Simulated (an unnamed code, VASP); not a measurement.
**MoS2: VASP beside the unnamed code**

Wanted: the spread between two codes on one cell, functional and k mesh. The structure shown is the start of the unnamed-code relaxation below; VASP solves that cell, so the two are compared at the walk's first step.

Program: the unnamed code. Level of theory: plane waves, with VASP 6.6.1 beside it; r2SCAN with D3(BJ). Results are calculated unless marked as measured.

### Step 1. Set-up

The cell holds 9 atoms: 6 S and 3 Mo. Its edges and angles: a = 3.169 Å, b = 3.169 Å, c = 31.454 Å, α = 90.0°, β = 90.0°, γ = 120.0°. It derives from MoS2. Vacuum lies along c.

### Step 2. The unnamed code: relaxation, r2SCAN with D3(BJ)

The unnamed code runs on its default PAW (the set named soft_2) files.

The two programs are compared at the cell with which this relaxation starts, whose forces are those of its first step.

File input.yaml:

```yaml
crystal:
  lattice:
    - [3.169, 0.0, 0.0]
    - [-1.5845, 2.744434505, 0.0]
    - [0.0, 0.0, 31.454296]
  atoms:
    - { symbol: S, position: [0.333333333, 0.666666667, 0.745662723] }
    - { symbol: Mo, position: [0.666666667, 0.333333333, 0.695903288] }
    - { symbol: S, position: [0.333333333, 0.666666667, 0.646143853] }
    - { symbol: S, position: [0.666666667, 0.333333333, 0.549759435] }
    - { symbol: Mo, position: [0.333333333, 0.666666667, 0.5] }
    - { symbol: S, position: [0.666666667, 0.333333333, 0.450240565] }
    - { symbol: S, position: [0.333333333, 0.666666667, 0.353856147] }
    - { symbol: Mo, position: [0.666666667, 0.333333333, 0.304096712] }
    - { symbol: S, position: [0.333333333, 0.666666667, 0.254337277] }
kpoints:
  mp_grid: { grid: [12, 12, 1] }
scf:
  occupations: { method: fermi_dirac, width: 0.02 }
  n_extra_bands: 8
hamiltonian:
  xc: r2scan
  pseudopotentials: { kind: paw }
  dispersion: d3bj
output:
  forces: true
  write_potential: true
  volumetric_format: []
relax:
  f_tol: 0.01
  max_steps: 40
  cell: { fix: [c, alpha, beta] }
```

Run with:

```sh
dft run input.yaml --threads 4 --pin off --max-ram 8192MiB --backend cpu --events-out ev --progress --plain --runs-dir out
```

Numbers of over 12 decimals in the logs are rounded to 6 here.

The program printed:

```text
Warning: the engine holds no damping parameters fitted to this dispersion correction and functional, so the run takes those fitted to r2scan beside the three-body term, which d3bj leaves out (hamiltonian.dispersion, under Limitations)
scf.n_extra_bands = 8 over 39 filled bands (N_el = 78.0): the run solves 47 bands
Engine: dft, aarch64-unknown-linux-gnu
Pseudopotentials: kind: paw
Pseudopotential: S, paw, valence charge 6, recommended cutoff 500 eV (meta_gga), S.paw
Pseudopotential: Mo, paw, valence charge 14, recommended cutoff 500 eV (meta_gga), Mo.paw
Functional definition: r2SCAN
  parameter k0 = 0.174
  parameter k1 = 0.065
  parameter a1 = 4.9479
  exchange = r2scan_x(k0 = k0, k1 = k1, a1 = a1)
  correlation = r2scan_c
Crystal: 9 atoms, lattice volume = 273.562 Å³
Basis set: ecut = 500 eV, 6913 PW (Γ), exchange–correlation on 96×96×960 points (64 copies of the dense FFT grid, shifted against one another)
Bands: 47, of which v1, the nominal top of the filled ones, is band 39 counted from 1 (38 counted from 0)
Symmetry: 12 space group operations
Space group: P-6m2 (ITA 187), of the structure as read, at distance tolerance 6.5e-5 Å
k-points: 19 of 144 (time reversal used)
Non-local potential: S, projectors of the file, l = 0: 2, l = 1: 2, l = 2: 2
Non-local potential: Mo, projectors of the file, l = 0: 3, l = 1: 2, l = 2: 2, l = 3: 1
PAW form: soft (Blöchl's): semilocal exchange-correlation on the pseudo side does not see the compensation charge
PAW frozen core: S, regenerated for the run's functional (the file was generated under x = pbe(κ = 0.804, μ = 0.219515), c = pbe(β = 0.066725))
PAW frozen core: Mo, regenerated for the run's functional (the file was generated under x = pbe(κ = 0.804, μ = 0.219515), c = pbe(β = 0.066725))
PAW one-centre angular grid: S, 302 points (default); XC on 160 Gauss nodes
PAW one-centre angular grid: Mo, 590 points (default); XC on 160 Gauss nodes
Initial density: superposition of atomic densities (neutral atoms: chi_scale 0, normalization atom), corrected by the library's trained network
Initial wavefunctions: pseudopotential atomic-orbital guess
Functional: x = r2scan, c = r2scan; τ floored in thin density (d = 2e-4 eV/Å³)
SCF iter   1: F=—  HF=-20347.847935 eV  |F-HF|=—  |Δ(HF+E_count)|=         —  Δρ=7.95e-3  dr2=2.78e-1  dr2_τ=1.53e-1  ethr=1.77e-3  ⟨swp⟩=8.3  Hψ=4273  notcnv=0
preconditioner: auto → Resta (q_TF=auto, 2.213 Å⁻¹)  ε∞=5.1  [insulator: Δε(μ)=1.148 eV  Ē_g=8.132 eV  σ=0.020 eV  W_gap=1.00  n_scr=22 (ndim 8)  ℏωp=16.5 eV  f_vac=0.409  D(μ)=0.00/eV (n_scr^D=0)  ε∞_Penn≈5.1  vacuum switching on, ρ_ref=4.8e-3 e/Å³]
SCF iter   2: F=—  HF=-20347.965755 eV  |F-HF|=—  |Δ(HF+E_count)|=   1.18e-1  Δρ=4.25e-3  dr2=3.91e-2  dr2_τ=1.08e-2  ethr=3.57e-4  ⟨swp⟩=3.1  Hψ=1695  notcnv=0  defer=33
SCF iter   3: F=—  HF=-20347.969193 eV  |F-HF|=—  |Δ(HF+E_count)|=   3.44e-3  Δρ=2.57e-3  dr2=8.71e-3  dr2_τ=7.01e-4  ethr=5.01e-5  ⟨swp⟩=2.6  Hψ=1384  notcnv=0  defer=33
SCF iter   4: F=—  HF=-20347.974835 eV  |F-HF|=—  |Δ(HF+E_count)|=   5.64e-3  Δρ=7.84e-4  dr2=2.03e-3  dr2_τ=1.22e-4  ethr=1.12e-5  ⟨swp⟩=3.1  Hψ=1898  notcnv=0  defer=33
SCF iter   5: F=—  HF=-20347.975269 eV  |F-HF|=—  |Δ(HF+E_count)|=   4.33e-4  Δρ=1.42e-4  dr2=9.51e-5  dr2_τ=8.99e-6  ethr=2.61e-6  ⟨swp⟩=2.1  Hψ=1265  notcnv=0  defer=33
SCF iter   6: F=—  HF=-20347.975423 eV  |F-HF|=—  |Δ(HF+E_count)|=   1.54e-4  Δρ=4.49e-5  dr2=6.82e-6  dr2_τ=3.30e-7  ethr=1.22e-7  ⟨swp⟩=2.2  Hψ=1572  notcnv=0  defer=33
SCF iter   7: F=—  HF=-20347.975431 eV  |F-HF|=—  |Δ(HF+E_count)|=   8.61e-6  Δρ=2.06e-5  dr2=2.89e-6  dr2_τ=2.28e-7  ethr=8.74e-9  ⟨swp⟩=2.4  Hψ=1617  notcnv=0  defer=33
SCF iter   8: F=—  HF=-20347.975431 eV  |F-HF|=—  |Δ(HF+E_count)|=   1.46e-7  Δρ=6.53e-6  dr2=2.14e-7  dr2_τ=2.68e-8  ethr=3.71e-9  ⟨swp⟩=2.0  Hψ=1227  notcnv=0  defer=33
SCF iter   9: F=-20347.975431 eV  HF=-20347.975431 eV  |F-HF|=1.59e-8  |Δ(HF+E_count)|=   5.05e-8  Δρ=2.33e-6  dr2=1.39e-8  dr2_τ=1.19e-9  ethr=1.28e-10  ⟨swp⟩=10.9  Hψ=6949  notcnv=0
SCF 1 converged in 9 iterations: F = -20347.975431 eV  dr2 = 1.39e-8
  greatest PAW one-centre occupation: 0.996 electrons in one spin orbital (limit 2), on the Mo atom at site 4 (counted from 0), in its partial waves of l = 0
relax step   1: F+E_penalty+E_count = -20347.97543104 eV  Δ(F+E_penalty+E_count) = +0.000e0 eV  max|allowed force component| = 2.374e-1 eV/Å  Δτ_max = 0.0000 Å  P = -0.575 GPa  Ω = 273.562 Å³  fix = [c, alpha, beta]  reactions: c -1.074 GPa  (9 SCF iters, dr2 threshold 1.00e-7 eV, accepted)
Crystal: 9 atoms, lattice volume = 276.129 Å³
Basis set: ecut = 500 eV, 6961 PW (Γ), exchange–correlation on 96×96×960 points (64 copies of the dense FFT grid, shifted against one another)
Initial density: handed on by an earlier stage of this run
Initial wavefunctions: those handed on with the density
[...]
preconditioner: auto → Resta (q_TF=auto, 2.213 Å⁻¹)  ε∞=5.2  [insulator: Δε(μ)=1.169 eV  Ē_g=8.092 eV  σ=0.020 eV  W_gap=1.00  n_scr=22 (ndim 8)  ℏωp=16.5 eV  f_vac=0.407  D(μ)=0.00/eV (n_scr^D=0)  ε∞_Penn≈5.2  vacuum switching on, ρ_ref=4.7e-3 e/Å³]
SCF iter   2: F=—  HF=-20347.982865 eV  |F-HF|=—  |Δ(HF+E_count)|=   1.77e-4  Δρ=6.66e-6  dr2=3.82e-9  dr2_τ=7.75e-8  ethr=1.40e-11  ⟨swp⟩=4.5  Hψ=2785  notcnv=0
SCF iter   3: F=—  HF=-20347.982899 eV  |F-HF|=—  |Δ(HF+E_count)|=   3.44e-5  Δρ=2.20e-6  dr2=1.17e-9  dr2_τ=4.21e-9  ethr=4.90e-12  ⟨swp⟩=4.3  Hψ=2628  notcnv=0
SCF iter   4: F=—  HF=-20347.982910 eV  |F-HF|=—  |Δ(HF+E_count)|=   1.01e-5  Δρ=3.67e-7  dr2=2.39e-10  dr2_τ=1.07e-10  ethr=1.50e-12  ⟨swp⟩=4.3  Hψ=2594  notcnv=0
SCF iter   5: F=—  HF=-20347.982910 eV  |F-HF|=—  |Δ(HF+E_count)|=   4.54e-7  Δρ=1.62e-7  dr2=1.24e-10  dr2_τ=1.98e-11  ethr=1.00e-12  ⟨swp⟩=11.1  Hψ=6271  notcnv=0
SCF iter   6: F=-20347.982910 eV  HF=-20347.982910 eV  |F-HF|=3.86e-10  |Δ(HF+E_count)|=   2.30e-8  Δρ=7.27e-8  dr2=4.62e-11  dr2_τ=2.09e-12  ethr=1.00e-12  ⟨swp⟩=8.5  Hψ=5321  notcnv=0
SCF 4 converged in 6 iterations: F = -20347.982910 eV  dr2 = 4.62e-11
relax step   4: F+E_penalty+E_count = -20347.98291000 eV  Δ(F+E_penalty+E_count) = -2.731e-5 eV  max|allowed force component| = 4.909e-3 eV/Å  Δτ_max = 0.0000 Å  P = -0.038 GPa  Ω = 273.757 Å³  fix = [c, alpha, beta]  reactions: c -0.052 GPa  stress off target by 3.16e-2 GPa on what of the cell is left free  SCF on the basis re-selected at this cell (its energy is not comparable with the rows above)  (6 SCF iters)
basis re-selected at this cell: Δ(F+E_penalty+E_count) = -2.731e-5 eV, ΔP = -0.000 GPa vs the last step (what re-selecting the basis moved, of the pressure what is left beyond the Pulay correction that the steps carried, after the strain that the cell walked since its last selection, with what the two solves' SCF thresholds leave and, on support functions, any second-order correction that the steps lacked; it is no m [...]
WARN: The output density's exchange-correlation potential varies sharply where the density is thin. Do not read a vacuum level from v_tot or v_xc, or from such a field of the output density. On a cell that repeats whose density bears no net charge and no dipole along the vacuum's axis use v_es (v_loc + v_h of the components); under efield.dipole_correction with no amplitude use v_es + v_field, which holds any externa [...]
SCF converged after 6 iterations
Free energy (F): -20347.982910 eV
Harris-Foulkes:  -20347.982910 eV  (|F-HF|=3.86e-10)
Internal energy: -20347.982910 eV  (E = F + TS)
E sigma→0 (E₀):  -20347.982910 eV
Fermi energy:    4.563487 eV
--- Per-component energies (eV) ---
  E_band       = -1050.176412
  E_kinetic    = 1965.057730
  E_local      = -66917.464777  (includes V_loc(G=0)·N_el)
  E_nonlocal   = 595.390163
  E_hartree    = 32515.204320
  E_xc         = -1088.092682
  E_vxc        = -1338.538670  (∫ρ·V_xc dr)
  E_paw        = -13307.552105  (= ΣΔE_a)
  E_vpaw       = -462.494578  (= ΣTr[D̂ρ^β])
  E_aug_tail   = 0.000026  (compensation charges beyond the density's cutoff)
  E_vtau       = 77.465338  (kinetic-family band-sum trace: ∫τ·v_τ [+ j·A + Jᵃ·Aᵃ] dr)
  E_ewald      = 25892.365485
  E_disp       = -1.568858  (pairwise vdW)
  E_core_change = -1.322212  (= ΣΔE_core)
  E_smearing   = -0.000000  (= −TS)
  E_closure    = 0.000000  (closes the sum)
  Σ components = -20347.982910   (vs F -20347.982910, Δ=0.00e0)
--- Forces (eV/Å), atoms counted from 1 ---
  atom   1  S      0.00000000     0.00000000    -0.00490868
  atom   2  Mo    -0.00000000     0.00000000    -0.00160455
  atom   3  S     -0.00000000     0.00000000     0.00408694
  atom   4  S     -0.00000000    -0.00000000    -0.00377770
  atom   5  Mo    -0.00000000    -0.00000000     0.00000000
  atom   6  S     -0.00000000    -0.00000000     0.00377770
  atom   7  S      0.00000000     0.00000000    -0.00408694
  atom   8  Mo     0.00000000     0.00000000     0.00160455
  atom   9  S      0.00000000     0.00000000     0.00490868
  max |Σ_I F_I| component: 6.94e-17 eV/Å
--- Stress (GPa, compression-positive) ---
       -0.031591       0.000000       0.000000
        0.000000      -0.031591       0.000000
        0.000000       0.000000      -0.052038
  P = ⅓ Tr σ = -0.0384 GPa (-0.384 kbar)
--- Band table (eV; the first three rows and the last of 19) ---
  k-point 0: bands = [... 35 lower, 2.2510, 3.1456, 3.6631, 3.9952, 6.3364, 6.3364, 6.3514, 6.3514, ... 4 higher]
  k-point 1: bands = [... 35 lower, 2.5188, 3.1291, 3.5700, 3.8203, 6.2344, 6.2466, 6.2587, 6.3368, ... 4 higher]
  k-point 2: bands = [... 35 lower, 2.5585, 2.9855, 3.2016, 3.2940, 5.7810, 5.9204, 6.0977, 6.1168, ... 4 higher]
  k-point 18: bands = [... 35 lower, 1.1691, 3.2960, 3.3514, 3.4007, 5.1642, 5.1711, 5.1716, 6.2888, ... 4 higher]
--- Relaxed structure (3 steps of the walk, 2 accepted, 1 SCFs on fresh bases) ---
  F+E_penalty+E_count = -20347.98291000 eV   max|allowed force component| = 4.909e-3 eV/Å   (the final SCF, on the basis selected at the relaxed cell)
  cell:  # Å, volume = 273.7574 Å³
    - [3.170134, 0.0, 0.0]
    - [-1.585067, 2.745417, 0.0]
    - [0.0, 0.0, 31.454296]
  atoms:
    - { symbol: S, position: [0.333333, 0.666667, 0.746190] }
    - { symbol: Mo, position: [0.666667, 0.333333, 0.696753] }
    - { symbol: S, position: [0.333333, 0.666667, 0.647332] }
    - { symbol: S, position: [0.666667, 0.333333, 0.549401] }
    - { symbol: Mo, position: [0.333333, 0.666667, 0.500000] }
    - { symbol: S, position: [0.666667, 0.333333, 0.450599] }
    - { symbol: S, position: [0.333333, 0.666667, 0.352668] }
    - { symbol: Mo, position: [0.666667, 0.333333, 0.303247] }
    - { symbol: S, position: [0.333333, 0.666667, 0.253810] }
```

It took 53 s on 4 threads of Arm Neoverse V2, shared host; peak memory 1.2 GiB.

(Continued in part 2 of 2.)

[Lines on the potential files, build, host, timing and source positions are cut from VASP's logs without a mark.]

[Logs are printed without paths, hosts, clocks, repeated set-up lines and the standing remarks that a program may print on its own settings, such as how far it seeks lower states.]

[Hosts, paths, dates, database ids (printed as entryN), source tags and the programs' standing remarks are cut or masked in the printed files.]

[VASP runs that did not converge can be left out without a line of their own.]
